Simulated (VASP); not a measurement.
# ScHg (Pm-3m) in VASP: relaxation of cell and atoms with r2SCAN

Aim: the relaxation of cell and atoms of ScHg with r2SCAN.

All numbers are computed with VASP 6.6.1; they aren't measurements. Logs are shortened: lines on timing, memory, paths and dates and some standing lists are left out, and cuts for length are marked.

## 1. The cell of the first run

The structure is cubic, space group Pm-3m (No. 221). Conventional cell: a = 3.480 Å, b = 3.480 Å, c = 3.480 Å, α = 90.00°, β = 90.00°, γ = 90.00°. Within 4.0 Å of Sc (site symmetry m-3m) lie 8 Hg at 3.01 Å and 6 Sc at 3.48 Å. Within 4.0 Å of Hg (site symmetry m-3m) lie 8 Sc at 3.01 Å and 6 Hg at 3.48 Å.

## 2. Relaxation of cell and atoms, r2SCAN

Input file POSCAR:

```
ScHg
1.0
    3.4800000000      0.0000000000      0.0000000000
    0.0000000000      3.4800000000      0.0000000000
    0.0000000000      0.0000000000      3.4800000000
Sc Hg
1 1
Direct
    0.5000000000      0.5000000000      0.5000000000
    0.0000000000      0.0000000000      0.0000000000
```

Input file INCAR.step1:

```
SYSTEM = ScHg
PREC = Accurate
ENCUT = 600
ISMEAR = 0
SIGMA = 0.1
LREAL = .False.
LASPH = .True.
NELM = 100
GGA = PE
ALGO = Normal
EDIFF = 1E-4
LWAVE = .True.
LCHARG = .False.
```

Input file INCAR.step2:

```
SYSTEM = ScHg
PREC = Accurate
ENCUT = 600
EDIFF = 1E-6
ISMEAR = 0
SIGMA = 0.1
LREAL = .False.
LASPH = .True.
NELM = 100
ALGO = Normal
ISIF = 3
LWAVE = .False.
LCHARG = .False.
METAGGA = R2SCAN
LMIXTAU = .True.
IBRION = 2
NSW = 100
EDIFFG = -0.005
ISTART = 1
```

Input file KPOINTS:

```
regular mesh
0
Gamma
  12 12 12
  0 0 0
```

Potentials or basis: VASP PAW PBE potentials, release 64 (Sc_sv, Hg).

Started as:

```bash
$ cat potpaw_PBE.64/Sc_sv/POTCAR potpaw_PBE.64/Hg/POTCAR > POTCAR
$ cp INCAR.step1 INCAR
$ mpirun -np 1 vasp_std > vasp.out
$ cp INCAR.step2 INCAR
$ mpirun -np 1 vasp_std > vasp.out
```

OUTCAR:

```text
SYSTEM = ScHg
   PREC = Accurate
   ENCUT = 600
   EDIFF = 1E-6
   ISMEAR = 0
   LREAL = .False.
   LASPH = .True.
   NELM = 100
   ISIF = 3
   METAGGA = R2SCAN
   IBRION = 2
   NSW = 100
   EDIFFG = -0.005
   ISTART = 1

 ion  position               nearest neighbor table
   1  0.500  0.500  0.500-   2 3.01   2 3.01   2 3.01   2 3.01   2 3.01   2 3.01   2 3.01   2 3.01

   2  0.000  0.000  0.000-   1 3.01   1 3.01   1 3.01   1 3.01   1 3.01   1 3.01   1 3.01   1 3.01

  LATTYP: Found a simple cubic cell.
 ALAT       =     3.4800000000

  Lattice vectors:

 A1 = (   3.4800000000,   0.0000000000,   0.0000000000)
 A2 = (   0.0000000000,   3.4800000000,   0.0000000000)
 A3 = (   0.0000000000,   0.0000000000,   3.4800000000)

Analysis of symmetry for initial positions (statically):
=====================================================================
 Subroutine PRICEL returns:
 Original cell was already a primitive cell.

 Routine SETGRP: Setting up the symmetry group for a
 simple cubic supercell.

 Subroutine GETGRP returns: Found 48 space group operations
 (whereof 48 operations were pure point group operations)
 out of a pool of 48 trial point group operations.

The static configuration has the point symmetry O_h .

Analysis of symmetry for dynamics (positions and initial velocities):
=====================================================================
 Subroutine PRICEL returns:
 Original cell was already a primitive cell.

 Routine SETGRP: Setting up the symmetry group for a
 simple cubic supercell.

 Subroutine GETGRP returns: Found 48 space group operations
 (whereof 48 operations were pure point group operations)
 out of a pool of 48 trial point group operations.

The dynamic configuration has the point symmetry O_h .

 Subroutine INISYM returns: Found 48 space group operations
 (whereof 48 operations are pure point group operations),
 and found     1 'primitive' translations

----------------------------------------------------------------------------------------

                                     Primitive cell

  volume of cell :      42.1442

  direct lattice vectors                    reciprocal lattice vectors
     3.480000000  0.000000000  0.000000000     0.287356322  0.000000000  0.000000000
     0.000000000  3.480000000  0.000000000     0.000000000  0.287356322  0.000000000
     0.000000000  0.000000000  3.480000000     0.000000000  0.000000000  0.287356322

  length of vectors
     3.480000000  3.480000000  3.480000000     0.287356322  0.287356322  0.287356322

  position of ions in fractional coordinates (direct lattice)
     0.500000000  0.500000000  0.500000000
     0.000000000  0.000000000  0.000000000

  ion indices of the primitive-cell ions
   primitive index   ion index
                 1           1
                 2           2

----------------------------------------------------------------------------------------

 KPOINTS: regular mesh

Automatic generation of k-mesh.
 Grid dimensions read from file:
 generate k-points for:   12   12   12

 Generating k-lattice:

  Cartesian coordinates                     Fractional coordinates (reciprocal lattice)
     0.023946360  0.000000000  0.000000000     0.083333333  0.000000000  0.000000000
     0.000000000  0.023946360  0.000000000     0.000000000  0.083333333  0.000000000
     0.000000000  0.000000000  0.023946360     0.000000000  0.000000000  0.083333333

  Length of vectors
     0.023946360  0.023946360  0.023946360

  Shift w.r.t. Gamma in fractional coordinates (k-lattice)
     0.000000000  0.000000000  0.000000000

 Subroutine IBZKPT returns following result:
 ===========================================

 Found     84 irreducible k-points:

 Following reciprocal coordinates:
            Coordinates               Weight
  0.000000  0.000000  0.000000      1.000000
  0.083333  0.000000  0.000000      6.000000
  0.166667  0.000000  0.000000      6.000000
  0.250000  0.000000  0.000000      6.000000
  0.333333  0.000000  0.000000      6.000000
  0.416667  0.000000  0.000000      6.000000
[... 16 lines left out ...]
  0.333333  0.333333  0.000000     12.000000
  0.416667  0.333333  0.000000     24.000000
 [... further k-points ...]
   k-points           NKPTS =     84   k-points in BZ     NKDIM =     84   number of bands    NBANDS=     15
   number of dos      NEDOS =    301   number of ions     NIONS =      2
   total plane-waves  NPLWV =  21952
   dimension x,y,z NGX =    28 NGY =   28 NGZ =   28
   dimension x,y,z NGXF=    56 NGYF=   56 NGZF=   56
   ions per type =               1   1
   NGX,Y,Z   is equivalent  to a cutoff of  13.38, 13.38, 13.38 a.u.
   NGXF,Y,Z  is equivalent  to a cutoff of  26.75, 26.75, 26.75 a.u.
 SYSTEM =  ScHg
   PREC   = accura    normal or accurate (medium, high low for compatibility)
   ISTART =      1    job   : 0-new  1-cont  2-samecut
   ICHARG =      0    charge: 1-file 2-atom 10-const
   ISPIN  =      1    spin polarized calculation?
   LNONCOLLINEAR =      F non collinear calculations
   LSORBIT =      F    spin-orbit coupling
   LASPH  =      T    aspherical Exc in radial PAW
   ENCUT  =  600.0 eV  44.10 Ry    6.64 a.u.   6.95  6.95  6.95*2*pi/ulx,y,z
   NELM   =    100;   NELMIN=  2; NELMDL=  0     # of ELM steps
   EDIFF  = 0.1E-05   stopping-criterion for ELM
   LREAL  =      F    real-space projection
   EDIFFG = -.5E-02   stopping-criterion for IOM
   NSW    =    100    number of steps for IOM
   IBRION =      2    ionic relax: 0-MD 1-quasi-New 2-CG
   NFREE  =      1    steps in history (QN), initial steepest desc. (CG)
   ISIF   =      3    stress and relaxation
   ISYM   =      2    0-nonsym 1-usesym 2-fastsym
   POTIM  = 0.5000    time-step for ionic-motion
   TEBEG  =    0.0;   TEEND  =   0.0 temperature during run
   PSTRESS=    0.0 pullay stress
   NELECT =      23.0000    total number of electrons
   NUPDOWN=      -1.0000    fix difference up-down
   EMIN   =  10.00;   EMAX   =-10.00  energy-range for DOS
   EFERMI =   0.00;   METHOD = LEGACY
   ISMEAR =     0;   SIGMA  =   0.10  broadening in eV -4-tet -1-fermi 0-gaus
   EFERMI_NEDOS =   21; number of points for ismear=-14 and -15
   IALGO  =     38    algorithm
   IMIX   =      4    mixing-type and parameters
     AMIX     =   0.40;   BMIX     =  1.00
     AMIX_MAG =   1.60;   BMIX_MAG =  1.00
  volume/ion in A,a.u.               =      21.07       142.20
  Fermi-wavevector in a.u.,A,eV,Ry     =   1.337842  2.528155 24.352000  1.789822
  Thomas-Fermi vector in A             =   2.466359
   LORBIT       =      0    0 simple, 1 ext, 2 COOP (PROOUT), +10 PAW based schemes
   METAGGA = R2SCAN    functional components
   LHFCALC =     F    Hartree Fock is set to
   AEXX    =    0.0000 exact exchange contribution
   IVDW    =     0    specifies the selected vdW correction
   LEPSILON=     F    determine dielectric tensor
   LRPA    =     F    only Hartree local field effects (RPA)
 conjugate gradient relaxation of ions
 non-spin polarized calculation
 Gauss-broadening in eV      SIGMA  =   0.10
  energy-cutoff  :      600.00
  volume of cell :       42.14
 maximum number of plane-waves:      1434
 NGX is ok and might be reduce to    28
   NGX = 13   NGY = 13   NGZ = 13

--------------------------------------- Ionic step        1  -------------------------------------------

 number of electron      22.9999996 magnetization

 Free energy of the ion-electron system (eV)
  ---------------------------------------------------
  ext. energy  EPLUGINS =         0.00000000
  ---------------------------------------------------
  free energy    TOTEN  =       -61.73365224 eV

  energy without entropy =      -61.72806879  energy(sigma->0) =      -61.73086051

------------------------ aborting loop because EDIFF is reached ----------------------------------------

  FORCE on cell =-STRESS in cart. coord.  units (eV):
  Direction    XX          YY          ZZ          XY          YZ          ZX
  --------------------------------------------------------------------------------------
  -------------------------------------------------------------------------------------
  Total        0.4890943      0.4890943      0.4890943      0.0000000     -0.0000000      0.0000000
  in kB       18.5936844     18.5936844     18.5936844      0.0000000     -0.0000000      0.0000000
  external PRESSURE =      18.5936844 kB  Pullay stress =       0.0000000 kB
[... 57 lines left out ...]
  energy  without entropy=      -61.7298153841  energy(sigma->0) =      -61.73282975

--------------------------------------- Ionic step        3  -------------------------------------------

 number of electron      23.0000004 magnetization

 Free energy of the ion-electron system (eV)
  ---------------------------------------------------
  ext. energy  EPLUGINS =         0.00000000
  ---------------------------------------------------
  free energy    TOTEN  =       -61.73849313 eV

  energy without entropy =      -61.73268242  energy(sigma->0) =      -61.73558778

 E-fermi :   4.5179     XC(G=0): -11.7832

 val. band max:        4.4423359930   @ k =   0.5000   0.2500   0.1667
 cond. band min:       4.5743364069   @ k =   0.4167   0.2500   0.0833
 fundamental gap:      0.1320004139
 Fermi energy:         4.5179247683

 k-point     1 :       0.0000    0.0000    0.0000
  band No.  band energies     occupation
      1     -47.9491      2.00000
      2     -25.5457      2.00000
      3     -25.5457      2.00000
      4     -25.5457      2.00000
      5      -4.5606      2.00000
      6      -3.9251      2.00000
      7      -3.9251      2.00000
      8      -3.0632      2.00000
      9      -3.0632      2.00000
     10      -3.0632      2.00000
     11       4.8966      0.00000
     12       4.8966      0.00000
     13       6.9909      0.00000
     14       6.9909      0.00000
     15       6.9909      0.00000
[... 397 lines left out ...]
 k-point    24 :       0.4167    0.3333    0.0000
  band No.  band energies     occupation
      1     -47.9352      2.00000
      2     -25.6397      2.00000
      3     -25.6171      2.00000
      4     -25.5298      2.00000
      5      -3.8053      2.00000
      6      -3.7453      2.00000
      7      -3.3601      2.00000
      8      -3.2971      2.00000
      9      -2.8618      2.00000
     10      -0.7382      2.00000
     11       2.7195      2.00000
     12       4.0343      2.00000
     13       5.3181      0.00000
     14       6.2049      0.00000
     15       6.6237      0.00000

 [... further k-points ...]

------------------------ aborting loop because EDIFF is reached ----------------------------------------

  FORCE on cell =-STRESS in cart. coord.  units (eV):
  Direction    XX          YY          ZZ          XY          YZ          ZX
  --------------------------------------------------------------------------------------
  -------------------------------------------------------------------------------------
  Total        0.0060087      0.0060087      0.0060087      0.0000000      0.0000000     -0.0000000
  in kB        0.2238945      0.2238945      0.2238945      0.0000000      0.0000000     -0.0000000
  external PRESSURE =       0.2238945 kB  Pullay stress =       0.0000000 kB
[... 17 lines left out ...]
  FREE ENERGIE OF THE ION-ELECTRON SYSTEM (eV)
  ---------------------------------------------------
  free  energy   TOTEN  =       -61.7384931343 eV

  energy  without entropy=      -61.7326824196  energy(sigma->0) =      -61.73558778

 reached required accuracy - stopping structural energy minimisation
```

Wall time 3.5 min (1 thread of Intel Xeon 6975P-C (Granite Rapids), shared host); peak memory 0.23 GiB.

What came out:

* Free energy: -61.7385 eV
* Relaxed volume: 21.50 Å³/atom
* Relaxed cell: a = 3.503 Å, b = 3.503 Å, c = 3.503 Å, α = 90.00°, β = 90.00°, γ = 90.00°
* Space group after relaxing (to 0.1 Å): Pm-3m (No. 221)
* Energy gained by relaxing: 2.4 meV/atom
* Ionic steps: 3
* Pressure after relaxing: 0.0 GPa
* Band gap on the k mesh: zero (an odd number of electrons rules out a gap without spin polarisation)

The path:
```csv
step,energy change (eV),largest force (eV/Å),pressure (GPa),volume (Å³)
1,0.0000,0.0000,1.86,42.14
2,-0.0022,0.0000,-1.26,43.65
3,-0.0048,0.0000,0.02,43.00
```

Final structure:
```yaml
crystal:
  lattice:
    - [3.50333, 0.00000, 0.00000]
    - [0.00000, 3.50333, 0.00000]
    - [0.00000, 0.00000, 3.50333]
  atoms:
    - { symbol: Sc, position: [0.50000, 0.50000, 0.50000] }
    - { symbol: Hg, position: [0.00000, 0.00000, 0.00000] }
```

Caveat: the PAW data sets were made with another functional, which shifts forces and pressure a little; spin-orbit coupling is left out, which moves the levels of the heavy elements.
